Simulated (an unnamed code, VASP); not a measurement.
# BaSrCeSnO6 in two plane-wave programs

Aim: how closely do two programs agree when they are given the same cell, functional and k mesh? The cell is taken from a series of runs on this material, whose earlier steps may have relaxed, scaled, displaced or heated it; both programs get it as it stands.

Method: plane waves, with VASP 6.6.1 beside it; HSE06, in the unnamed code.

## (1) The structure

The structure is cubic, space group F-43m (No. 216). The conventional cell has a = 8.259 Å, b = 8.259 Å, c = 8.259 Å, α = 90.00°, β = 90.00°, γ = 90.00°. Nearest to Ba lie 12 O at 2.92 Å. Nearest to Sr lie 12 O at 2.92 Å. Ce has 6 O at 2.13 Å nearest. Nearest to Sn lie 6 O at 2.00 Å. O has 1 Sn at 2.00 Å and 1 Ce at 2.13 Å and 2 Sr at 2.92 Å and 2 Ba at 2.92 Å nearest. Farther neighbours and most contacts between anions are not listed.

## (2) VASP: single point, HSE06

A single point takes one fixed geometry, so differences don't come from the geometry; what else differs is listed under the comparison.

Lines of VASP's logs that name or quote its potential files are left out.

The run reads the wave functions of an earlier VASP run, which isn't shown here.

File INCAR:

```
SYSTEM = BaSrCeSnO6
PREC = Accurate
ENCUT = 520
EDIFF = 1E-06
NELM = 100
ISMEAR = 0
SIGMA = 0.01
LREAL = .FALSE.
ALGO = Normal
LHFCALC = .TRUE.
AEXX = 0.25
GGA = PE
HFSCREEN = 0.208
LASPH = .TRUE.
NBANDS = 51
PRECFOCK = Fast
LORBIT = 11
LWAVE = .FALSE.
LCHARG = .FALSE.
KPAR = 8
NCORE = 2
ISIF = 2
```

File POSCAR:

```
BaSrCeSnO6
1.0
    0.0000000000      4.1294034240      4.1294034240
    4.1294034240      0.0000000000      4.1294034240
    4.1294034240      4.1294034240      0.0000000000
Ba Sr Ce Sn O
1 1 1 1 6
Direct
    0.2500000000      0.2500000000      0.2500000000
    0.7500000000      0.7500000000      0.7500000000
    0.0000000000      0.0000000000      0.0000000000
    0.5000000000      0.5000000000      0.5000000000
    0.7418343573      0.2581656427      0.2581656427
    0.2581656427      0.7418343573      0.7418343573
    0.7418343573      0.7418343573      0.2581656427
    0.2581656427      0.2581656427      0.7418343573
    0.2581656427      0.7418343573      0.2581656427
    0.7418343573      0.2581656427      0.7418343573
```

File KPOINTS:

```
Automatic mesh
0
Gamma
4 4 4
0 0 0
```

Potentials, in the order of the species: Ba_sv, Sr_sv, Ce, Sn_d and O (PBE family, release 64).

On the command line:

```console
> mpirun -np 16 vasp_std
```

Numbers of over 12 decimals in the logs are rounded to 6 here.

Output:

```text
[banner, memory and clock lines left out]
running   16 mpi-ranks, on    1 nodes
 distrk:  each k-point on    2 cores,    8 groups
 distr:  one band on    2 cores,    1 groups

 POSCAR found type information on POSCAR BaSrCeSnO
 POSCAR found :  5 types and      10 ions
 LDA part: xc-table for (Slater+PW92), standard interpolation
 found WAVECAR, reading the header
 POSCAR, INCAR and KPOINTS ok, starting setup
 FFT: planning ... GRIDC
 FFT: planning ... GRID_SOFT
 FFT: planning ... GRID
 reading WAVECAR
 the WAVECAR file was read successfully
 initial charge from wavefunction
 entering main loop
       N       E                     dE             d eps       ncg     rms          rms(c)
DAV:   1    -0.846668664692E+02   -0.84667E+02   -0.30419E+00  1083   0.214E+01    0.969E+00
DAV:   2    -0.843363289283E+02    0.33054E+00   -0.82477E-01  1084   0.894E+00    0.329E+00
DAV:   3    -0.843892871312E+02   -0.52958E-01   -0.25387E-01  1090   0.351E+00    0.136E+00
DAV:   4    -0.843765888594E+02    0.12698E-01   -0.50047E-02  1160   0.242E+00    0.128E+00
DAV:   5    -0.843788778147E+02   -0.22890E-02   -0.96334E-03  1232   0.518E-01    0.789E-01
DAV:   6    -0.843781342911E+02    0.74352E-03   -0.26850E-03  1176   0.520E-01    0.261E-01
DAV:   7    -0.843782419575E+02   -0.10767E-03   -0.81464E-04  1448   0.123E-01    0.174E-01
DAV:   8    -0.843782118438E+02    0.30114E-04   -0.13286E-04  1208   0.116E-01    0.125E-01
DAV:   9    -0.843782109043E+02    0.93946E-06   -0.27691E-05  1064   0.336E-02    0.679E-02
DAV:  10    -0.843782095332E+02    0.13711E-05   -0.57306E-06   968   0.217E-02    0.367E-02
DAV:  11    -0.843782099281E+02   -0.39491E-06   -0.15758E-06   640   0.103E-02
   1 F= -.84378210E+02 E0= -.84378210E+02  d E =-.915710E-18
```

Parts of OUTCAR (step 2):

```text
ion  position               nearest neighbor table
   1  0.250  0.250  0.250-   5 2.92   8 2.92   9 2.92   6 2.92   8 2.92  10 2.92   6 2.92   7 2.92
                             9 2.92   5 2.92   7 2.92  10 2.92   3 3.58   4 3.58   3 3.58   3 3.58
   2  0.750  0.750  0.750-   6 2.92   8 2.92   9 2.92   5 2.92   8 2.92  10 2.92   5 2.92   7 2.92
                             9 2.92   6 2.92   7 2.92  10 2.92   4 3.58   3 3.58   4 3.58   4 3.58
   3  0.000  0.000  0.000-   5 2.13   6 2.13   7 2.13   8 2.13   9 2.13  10 2.13   1 3.58   2 3.58
                             2 3.58   2 3.58   2 3.58   1 3.58   1 3.58   1 3.58
   4  0.500  0.500  0.500-   5 2.00   6 2.00   7 2.00   8 2.00   9 2.00  10 2.00   1 3.58   2 3.58
                             1 3.58   1 3.58   1 3.58   2 3.58   2 3.58   2 3.58
   5  0.742  0.258  0.258-   4 2.00   3 2.13   1 2.92   1 2.92   2 2.92   2 2.92
   6  0.258  0.742  0.742-   4 2.00   3 2.13   2 2.92   1 2.92   1 2.92   2 2.92
   7  0.742  0.742  0.258-   4 2.00   3 2.13   2 2.92   1 2.92   1 2.92   2 2.92
   8  0.258  0.258  0.742-   4 2.00   3 2.13   1 2.92   1 2.92   2 2.92   2 2.92
   9  0.258  0.742  0.258-   4 2.00   3 2.13   1 2.92   1 2.92   2 2.92   2 2.92
  10  0.742  0.258  0.742-   4 2.00   3 2.13   2 2.92   1 2.92   1 2.92   2 2.92

  LATTYP: Found a face centered cubic cell.
 ALAT       =     8.2588068480

 Subroutine GETGRP returns: Found 24 space group operations
 (whereof 24 operations were pure point group operations)

The static configuration has the point symmetry T_d .

 Found      8 irreducible k-points:

   k-points           NKPTS =      8   k-points in BZ     NKDIM =     64   number of bands    NBANDS=     51

   dimension x,y,z NGX =    48 NGY =   48 NGZ =   48
   dimension x,y,z NGXF=    96 NGYF=   96 NGZF=   96

   ENCUT  =  520.0 eV  38.22 Ry    6.18 a.u.  10.86 10.86 10.86*2*pi/ulx,y,z

   NELECT =      82.0000    total number of electrons

 k-points in reciprocal lattice and weights: Automatic mesh
   0.00000000  0.00000000  0.00000000       0.016
   0.25000000  0.00000000  0.00000000       0.125
   0.50000000  0.00000000  0.00000000       0.062
   0.25000000  0.25000000  0.00000000       0.094
   0.50000000  0.25000000  0.00000000       0.375
  -0.25000000  0.25000000  0.00000000       0.188
   0.50000000  0.50000000  0.00000000       0.047
  -0.25000000  0.50000000  0.25000000       0.094

  exchange ACFDT corr.  =         0.00000000  see jH, gK, PRB 81, 115126

 average (electrostatic) potential at core
       1 -29.4350       2 -30.9278       3 -73.9733       4 -94.0136       5 -62.6444
       6 -62.6444       7 -62.6444       8 -62.6444       9 -62.6444      10 -62.6444

 E-fermi :   3.5669

 k-point     1 :       0.0000    0.0000    0.0000
  band No.  band energies     occupation
    ...
     37       2.2842      2.00000
     38       2.2842      2.00000
     39       3.1939      2.00000
     40       3.1939      2.00000
     41       3.1939      2.00000
     42       8.3234      0.00000
     43       8.6468      0.00000
     44       8.6468      0.00000
     45       8.6468      0.00000
     46       8.9344      0.00000
    ...

 k-point     2 :       0.2500    0.0000    0.0000
  band No.  band energies     occupation
    ...
     37       2.5375      2.00000
     38       2.5375      2.00000
     39       2.9781      2.00000
     40       3.1118      2.00000
     41       3.1118      2.00000
     42       8.3257      0.00000
     43       8.6117      0.00000
     44       8.6117      0.00000
     45       8.6522      0.00000
     46       8.6794      0.00000
    ...

 k-point     3 :       0.5000    0.0000    0.0000
  band No.  band energies     occupation
    ...
     37       2.4232      2.00000
     38       2.4629      2.00000
     39       2.5371      2.00000
     40       3.5084      2.00000
     41       3.5084      2.00000
     42       8.3220      0.00000
     43       8.4814      0.00000
     44       8.5884      0.00000
     45       8.5884      0.00000
     46       8.7108      0.00000
    ...

  Total       13.4671946     13.4671946     13.4671946     -0.0000000     -0.0000000      0.0000000
  in kB      153.2130578    153.2130578    153.2130578     -0.0000000     -0.0000000      0.0000000
  external PRESSURE =     153.2130578 kB  Pullay stress =       0.0000000 kB

  energy-cutoff  :      520.00
  volume of cell :      140.83
      direct lattice vectors                 reciprocal lattice vectors
     0.000000000  4.129403424  4.129403424    -0.121082866  0.121082866  0.121082866
     4.129403424  0.000000000  4.129403424     0.121082866 -0.121082866  0.121082866
     4.129403424  4.129403424  0.000000000     0.121082866  0.121082866 -0.121082866

 POSITION                                       TOTAL-FORCE (eV/Angst)
 -----------------------------------------------------------------------------------
      2.06470      2.06470      2.06470         0.000000     -0.000000     -0.000000
      6.19411      6.19411      6.19411         0.000000     -0.000000     -0.000000
      0.00000      0.00000      0.00000         0.000000     -0.000000     -0.000000
      4.12940      4.12940      4.12940         0.000000     -0.000000     -0.000000
      2.13214      4.12940      4.12940         0.091953     -0.000000      0.000000
      6.12667      4.12940      4.12940        -0.091953     -0.000000      0.000000
      4.12940      4.12940      6.12667         0.000000     -0.000000     -0.091953
      4.12940      4.12940      2.13214         0.000000     -0.000000      0.091953
      4.12940      2.13214      4.12940         0.000000      0.091953      0.000000
      4.12940      6.12667      4.12940         0.000000     -0.091953      0.000000
 -----------------------------------------------------------------------------------
    total drift:                                0.000010      0.000027     -0.000009

  FREE ENERGIE OF THE ION-ELECTRON SYSTEM (eV)
  ---------------------------------------------------
  free  energy   TOTEN  =       -84.3782099281 eV

  energy  without entropy=      -84.3782099281  energy(sigma->0) =      -84.37820993

 total charge
# of ion       s       p       d       f       tot
--------------------------------------------------
    1        2.002   5.645   0.254   0.000   7.901
    2        1.993   5.820   0.132   0.000   7.945
    3        2.076   5.867   1.232   0.975  10.149
    4        0.897   1.290  10.537   0.000  12.724
    5        1.574   3.532   0.000   0.000   5.106
    6        1.574   3.532   0.000   0.000   5.106
    7        1.574   3.532   0.000   0.000   5.106
    8        1.574   3.532   0.000   0.000   5.106
    9        1.574   3.532   0.000   0.000   5.106
   10        1.574   3.532   0.000   0.000   5.106
--------------------------------------------------
tot         16.410  39.816  12.155   0.975  69.356

[... 3 further parts left out ...]
```

This run has no spin polarisation, so a moment on Ce, if there is one, isn't seen. Harder data sets than Ba_sv exist (the GW ones), and pressures, volumes and forces can shift noticeably with them.

(Continued in part 2 of 2.)

[Lines on the potential files, build, host, timing and source positions are cut from VASP's logs without a mark.]

[Logs are printed without paths, hosts, clocks, repeated set-up lines and the standing remarks that a program may print on its own settings, such as how far it seeks lower states.]

[Hosts, paths, dates, database ids (printed as entryN), source tags and the programs' standing remarks are cut or masked in the printed files.]

[VASP runs that did not converge can be left out without a line of their own.]
